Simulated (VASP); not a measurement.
# CrB2Mo (Amm2) in VASP: a series of runs

CrB2Mo is run at these levels: PBEsol, LDA; tasks: single point.

Program: VASP 6.6.1. These are calculated values, not measurements. Logs are shortened: lines on timing, memory, paths and dates and some standing lists are left out, and cuts for length are marked.

### 1 The cell of the first run

It takes space group Amm2 (No. 38, orthorhombic). The conventional cell has a = 3.010 Å, b = 3.062 Å, c = 8.232 Å, α = 90.00°, β = 90.00°, γ = 90.00°. Mo (site symmetry mm2) has 7 B at 2.28 to 2.36 Å and 6 Cr at 2.76 to 2.82 Å within 3.0 Å. Cr (site symmetry mm2) has 7 B at 2.23 to 2.50 Å and 6 Mo at 2.76 to 2.82 Å within 2.9 Å. B (site symmetry mm2) has 2 B at 1.81 Å and 2 Cr at 2.23 Å and 4 Mo at 2.28 Å within 2.4 Å. Within 2.4 Å of B (site symmetry mm2) lie 2 B at 1.81 Å and 4 Cr at 2.24 Å and 3 Mo at 2.33 to 2.36 Å.

### 2 Single point, PBEsol, collinear spin, ferromagnetic start

Contents of INCAR:

```
ALGO = Normal ; EDIFF = 1E-6
ENCUT = 500 ; GGA = PS
GGA_COMPAT = F ; ISIF = 2
ISMEAR = -1 ; ISPIN = 2
LASPH = T ; LCHARG = F
LMAXMIX = 4 ; LORBIT = 11
LREAL = F ; LWAVE = F
MAGMOM = 1 3 0 0 ; NBANDS = 28
NELM = 200 ; PREC = Accurate
SIGMA = 0.05
```

Contents of KPOINTS:

```
k-points
0
Gamma
  9 9 9
```

Contents of POSCAR:

```
CrB2Mo
1.0
    3.0099940000      0.0000000000      0.0000000000
    0.0000000000      1.5307700000      4.1160720000
    0.0000000000     -1.5307700000      4.1160720000
Mo Cr B
1 1 2
Direct
    0.0000000000      0.8511770000      0.8511770000
    0.5000000000      0.1404300000      0.1404300000
    0.5000000000      0.4436430000      0.4436430000
    0.0000000000      0.5647500000      0.5647500000
```

Potentials or basis: VASP PAW PBE potentials, release 64 (Mo_sv, Cr_pv, B).

Command:

```sh
$ cat potpaw_PBE.64/Mo_sv/POTCAR potpaw_PBE.64/Cr_pv/POTCAR potpaw_PBE.64/B/POTCAR > POTCAR
$ mpirun -np 1 vasp_std > vasp.out
```

OUTCAR:

```text
EDIFF = 1E-6
   ENCUT = 500
   GGA = PS
   ISIF = 2
   ISMEAR = -1
   ISPIN = 2
   LASPH = T
   LORBIT = 11
   LREAL = F
   NELM = 200
   PREC = Accurate

 ion  position               nearest neighbor table
   1  0.000  0.851  0.851-   3 2.28   3 2.28   3 2.28   3 2.28   4 2.33   4 2.33   4 2.36   2 2.76
                             2 2.76   2 2.76   2 2.76   2 2.82   2 2.82
   2  0.500  0.140  0.140-   3 2.23   3 2.23   4 2.24   4 2.24   4 2.24   4 2.24   3 2.50   1 2.76
                             1 2.76   1 2.76   1 2.76   1 2.82   1 2.82
   3  0.500  0.444  0.444-   4 1.81   4 1.81   2 2.23   2 2.23   1 2.28   1 2.28   1 2.28   1 2.28
                             2 2.50
   4  0.000  0.565  0.565-   3 1.81   3 1.81   2 2.24   2 2.24   2 2.24   2 2.24   1 2.33   1 2.33
                             1 2.36

  LATTYP: Found a base centered orthorhombic cell.
 ALAT       =     3.0615400000
 B/A-ratio  =     2.6888899051
 C/A-ratio  =     0.9831633753

  Lattice vectors:

 A1 = (   0.0000000000,   1.5307700000,  -4.1160720000)
 A2 = (   0.0000000000,   1.5307700000,   4.1160720000)
 A3 = (   3.0099940000,   0.0000000000,   0.0000000000)

Analysis of symmetry for initial positions (statically):
=====================================================================
 Subroutine PRICEL returns:
 Original cell was already a primitive cell.

 Routine SETGRP: Setting up the symmetry group for a
 base centered orthorhombic supercell.

 Subroutine GETGRP returns: Found  4 space group operations
 (whereof  4 operations were pure point group operations)
 out of a pool of  8 trial point group operations.

The static configuration has the point symmetry C_2v.

Analysis of symmetry for dynamics (positions and initial velocities):
=====================================================================
 Subroutine PRICEL returns:
 Original cell was already a primitive cell.

 Routine SETGRP: Setting up the symmetry group for a
 base centered orthorhombic supercell.

 Subroutine GETGRP returns: Found  4 space group operations
 (whereof  4 operations were pure point group operations)
 out of a pool of  8 trial point group operations.

The dynamic configuration has the point symmetry C_2v.

[... 137 lines left out ...]
  volume/ion in A,a.u.               =       9.48        63.99
  Fermi-wavevector in a.u.,A,eV,Ry     =   1.546899  2.923215 32.557337  2.392897
  Thomas-Fermi vector in A             =   2.652069
   LORBIT       =     11    0 simple, 1 ext, 2 COOP (PROOUT), +10 PAW based schemes
   GGA     = PS    functional components
   LHFCALC =     F    Hartree Fock is set to
   AEXX    =    0.0000 exact exchange contribution
   IVDW    =     0    specifies the selected vdW correction
   LEPSILON=     F    determine dielectric tensor
   LRPA    =     F    only Hartree local field effects (RPA)
 spin polarized calculation
  energy-cutoff  :      500.00
  volume of cell :       37.93
 maximum number of plane-waves:       980
 NGX is ok and might be reduce to    24
   NGX = 11   NGY = 17   NGZ = 17

 number of electron      32.0000001 magnetization       0.0016617

 Free energy of the ion-electron system (eV)
  ---------------------------------------------------
  ext. energy  EPLUGINS =         0.00000000
  ---------------------------------------------------
  free energy    TOTEN  =       -38.19855859 eV

  energy without entropy =      -38.17932437  energy(sigma->0) =      -38.18894148

 E-fermi :  11.4923     XC(G=0): -13.5874

 val. band max:       11.4900383630   @ k =   0.2222   0.1111   0.1111
 cond. band min:      11.4975400350   @ k =   0.1111  -0.4444   0.3333
 fundamental gap:      0.0075016719
 Fermi energy:        11.4922583562

 spin component 1

 k-point     1 :       0.0000    0.0000    0.0000
  band No.  band energies     occupation
      1     -49.6509      1.00000
      2     -31.7875      1.00000
      3     -31.7734      1.00000
      4     -31.7214      1.00000
      5     -23.8598      1.00000
      6     -23.6810      1.00000
[... 733 lines left out ...]
     27      22.1772      0.00000
     28      22.5978      0.00000

 [... further k-points ...]

 spin component 2

 k-point     1 :       0.0000    0.0000    0.0000
  band No.  band energies     occupation
      1     -49.6511      1.00000
      2     -31.7858      1.00000
      3     -31.7712      1.00000
      4     -31.7194      1.00000
      5     -23.8600      1.00000
      6     -23.6812      1.00000
[... 733 lines left out ...]
     27      22.1773      0.00000
     28      22.5979      0.00000

 [... further k-points ...]

------------------------ aborting loop because EDIFF is reached ----------------------------------------

  FORCE on cell =-STRESS in cart. coord.  units (eV):
  Direction    XX          YY          ZZ          XY          YZ          ZX
  --------------------------------------------------------------------------------------
  -------------------------------------------------------------------------------------
  Total       -1.8282005     -2.0874767     -1.9763983      0.0000000      0.0000000      0.0000000
  in kB      -77.2228589    -88.1746366    -83.4827059      0.0000000      0.0000000      0.0000000
  external PRESSURE =     -82.9600671 kB  Pullay stress =       0.0000000 kB

 VOLUME and BASIS-vectors are now :
 -----------------------------------------------------------------------------
  energy-cutoff  :      500.00
  volume of cell :       37.93
      direct lattice vectors                 reciprocal lattice vectors
     3.009994000  0.000000000  0.000000000     0.332226576  0.000000000  0.000000000
     0.000000000  1.530770000  4.116072000     0.000000000  0.326633002  0.121475037
     0.000000000 -1.530770000  4.116072000     0.000000000 -0.326633002  0.121475037

 POSITION                                       TOTAL-FORCE (eV/Angst)
 -----------------------------------------------------------------------------------
      0.00000      0.00000      7.00701         0.000000      0.000000      0.080298
      1.50500      0.00000      1.15604         0.000000      0.000000     -0.032618
      1.50500      0.00000      3.65213         0.000000      0.000000     -0.087757
      0.00000      0.00000      4.64910         0.000000      0.000000      0.040078
 -----------------------------------------------------------------------------------
    total drift:                                0.000000      0.000000     -0.000488

  FREE ENERGIE OF THE ION-ELECTRON SYSTEM (eV)
  ---------------------------------------------------
  free  energy   TOTEN  =       -38.1985585886 eV

  energy  without entropy=      -38.1793243712  energy(sigma->0) =      -38.18894148

 total charge

# of ion       s       p       d       tot
------------------------------------------
    1        2.325   6.260   4.060  12.645
    2        0.322   6.391   4.297  11.009
    3        0.687   1.256   0.000   1.943
    4        0.681   1.230   0.000   1.911
--------------------------------------------------
tot          4.014  15.136   8.357  27.508

 magnetization (x)

# of ion       s       p       d       tot
------------------------------------------
    1       -0.000  -0.000  -0.000  -0.000
    2        0.000   0.000   0.001   0.001
    3       -0.000  -0.000   0.000  -0.000
    4       -0.000  -0.000   0.000  -0.000
--------------------------------------------------
tot         -0.000  -0.000   0.001   0.001
```

OSZICAR:

```text
N       E                     dE             d eps       ncg     rms          rms(c)
DAV:   1     0.317337317091E+03    0.31734E+03   -0.17507E+04 14000   0.123E+03
DAV:   2    -0.310237380808E+02   -0.34836E+03   -0.33098E+03 14604   0.395E+02
DAV:   3    -0.441174045423E+02   -0.13094E+02   -0.12736E+02 16128   0.819E+01
DAV:   4    -0.442684895273E+02   -0.15108E+00   -0.15035E+00 16384   0.848E+00
DAV:   5    -0.442711507906E+02   -0.26613E-02   -0.26343E-02 16264   0.113E+00    0.380E+01
DAV:   6    -0.478290930541E+02   -0.35579E+01   -0.33747E+01 15648   0.617E+01    0.342E+01
DAV:   7    -0.408028265042E+02    0.70263E+01   -0.29373E+01 16184   0.688E+01    0.149E+01
DAV:   8    -0.383679358242E+02    0.24349E+01   -0.34318E+00 17232   0.159E+01    0.528E+00
DAV:   9    -0.382344190388E+02    0.13352E+00   -0.19258E-01 15748   0.383E+00    0.289E+00
DAV:  10    -0.382035307348E+02    0.30888E-01   -0.37831E-02 15568   0.163E+00    0.163E+00
DAV:  11    -0.381992119058E+02    0.43188E-02   -0.55490E-03 16200   0.568E-01    0.547E-01
DAV:  12    -0.381986383657E+02    0.57354E-03   -0.97954E-04 15736   0.276E-01    0.189E-01
DAV:  13    -0.381985579354E+02    0.80430E-04   -0.15182E-04 15452   0.119E-01    0.276E-02
DAV:  14    -0.381985585138E+02   -0.57838E-06   -0.19684E-05 15480   0.351E-02    0.192E-02
DAV:  15    -0.381985585886E+02   -0.74785E-07   -0.22410E-06 13484   0.126E-02
   1 F= -.38198559E+02 E0= -.38188941E+02  d E =-.192342E-01  mag=     0.0009
```

It took 3.3 min on 1 thread of Intel Xeon 6975P-C, shared host; peak memory 0.33 GiB.

What came out:

- Free energy: -38.1986 eV
- Pressure: -8.3 GPa
- Largest force: 0.088 eV/Å
- Band gap on the k mesh: zero (filled and empty bands overlap)
- Net moment: 0.00 μB per cell
- Valence electrons inside the program's atomic spheres: Mo 12.64; Cr 11.01; B 1.94, 1.91

Forces in eV/Å, atoms in the order of the input:
```
Mo   0.000  0.000  0.080
Cr   0.000  0.000 -0.033
B    0.000  0.000 -0.088
B    0.000  0.000  0.040
```

Stress tensor (GPa, compression positive):
```
-7.72  0.00  0.00
 0.00 -8.82  0.00
 0.00  0.00 -8.35
```

Levels at points of the mesh, in eV from the Fermi level:
Spin up:
```
           k point  band 14  band 15  band 16  band 17  band 18  band 19
(0.00, 0.00, 0.00)    -1.97    -0.89    -0.29    -0.22     0.68     0.95
```
Spin down:
```csv
k point,band 12,band 13,band 14,band 15,band 16,band 17,band 18,band 19,band 20,band 21
"(0.00, 0.00, 0.00)",-3.72,-3.60,-1.97,-0.89,-0.28,-0.22,0.68,0.95,1.59,4.39
```

Caveat: the starting moments collapsed, and a magnetic state may lie lower; the PAW data sets were made with another functional, which shifts forces and pressure a little.

### 3 Single point, LDA, collinear spin, ferromagnetic start

Contents of INCAR:

```
SYSTEM = CrB2Mo
PREC = Accurate
ENCUT = 500
EDIFF = 1E-6
ISMEAR = -1
SIGMA = 0.05
LREAL = .False.
LASPH = .True.
NELM = 200
ALGO = Normal
ISIF = 2
LWAVE = .False.
LCHARG = .True.
ISPIN = 2
MAGMOM = 1 3 0 0
LORBIT = 11
LMAXMIX = 4
GGA = CA
LELF = .True.
LVHAR = .True.
NBANDS = 28
GGA_COMPAT = .False.
```

Contents of KPOINTS:

```
Automatic mesh
0
Gamma
  9 9 9
  0 0 0
```

POSCAR is that of step 2.

Potentials or basis: VASP PAW LDA potentials, release 64 (Mo_sv, Cr_pv, B).

Command:

```sh
$ cat potpaw_LDA.64/Mo_sv/POTCAR potpaw_LDA.64/Cr_pv/POTCAR potpaw_LDA.64/B/POTCAR > POTCAR
$ mpirun -np 1 vasp_std > vasp.out
```

It took 2.9 min on 1 thread of Intel Xeon 6975P-C, shared host; peak memory 0.31 GiB.

It converged, with:

| Quantity | Value |
| --- | --- |
| Free energy | -39.7056 eV |
| Pressure | -14.0 GPa |
| Largest force | 0.097 eV/Å |
| Band gap on the k mesh | zero (filled and empty bands overlap) |
| Net moment | 0.00 μB per cell |
| Valence electrons inside the program's atomic spheres | Mo 12.65; Cr 11.02; B 1.95, 1.92 |

Forces on the atoms (eV/Å):
```
Mo   0.000  0.000  0.097
Cr   0.000  0.000 -0.088
B    0.000  0.000  0.028
B    0.000  0.000 -0.037
```

Stress tensor (GPa, compression positive):
```
-13.77   0.00   0.00
  0.00 -14.23   0.00
  0.00   0.00 -13.98
```

Levels at points of the mesh, in eV from the Fermi level:
Spin up:
```tsv
k point	band 12	band 13	band 14	band 15	band 16	band 17	band 18	band 19	band 20	band 21
(0.00, 0.00, 0.00)	-3.67	-3.59	-1.96	-0.88	-0.28	-0.22	0.67	0.96	1.59	4.38
```
Spin down:
```
           k point  band 14  band 15  band 16  band 17  band 18  band 19
(0.00, 0.00, 0.00)    -1.96    -0.88    -0.28    -0.22     0.67     0.96
```

Caveat: the starting moments collapsed, and a magnetic state may lie lower.
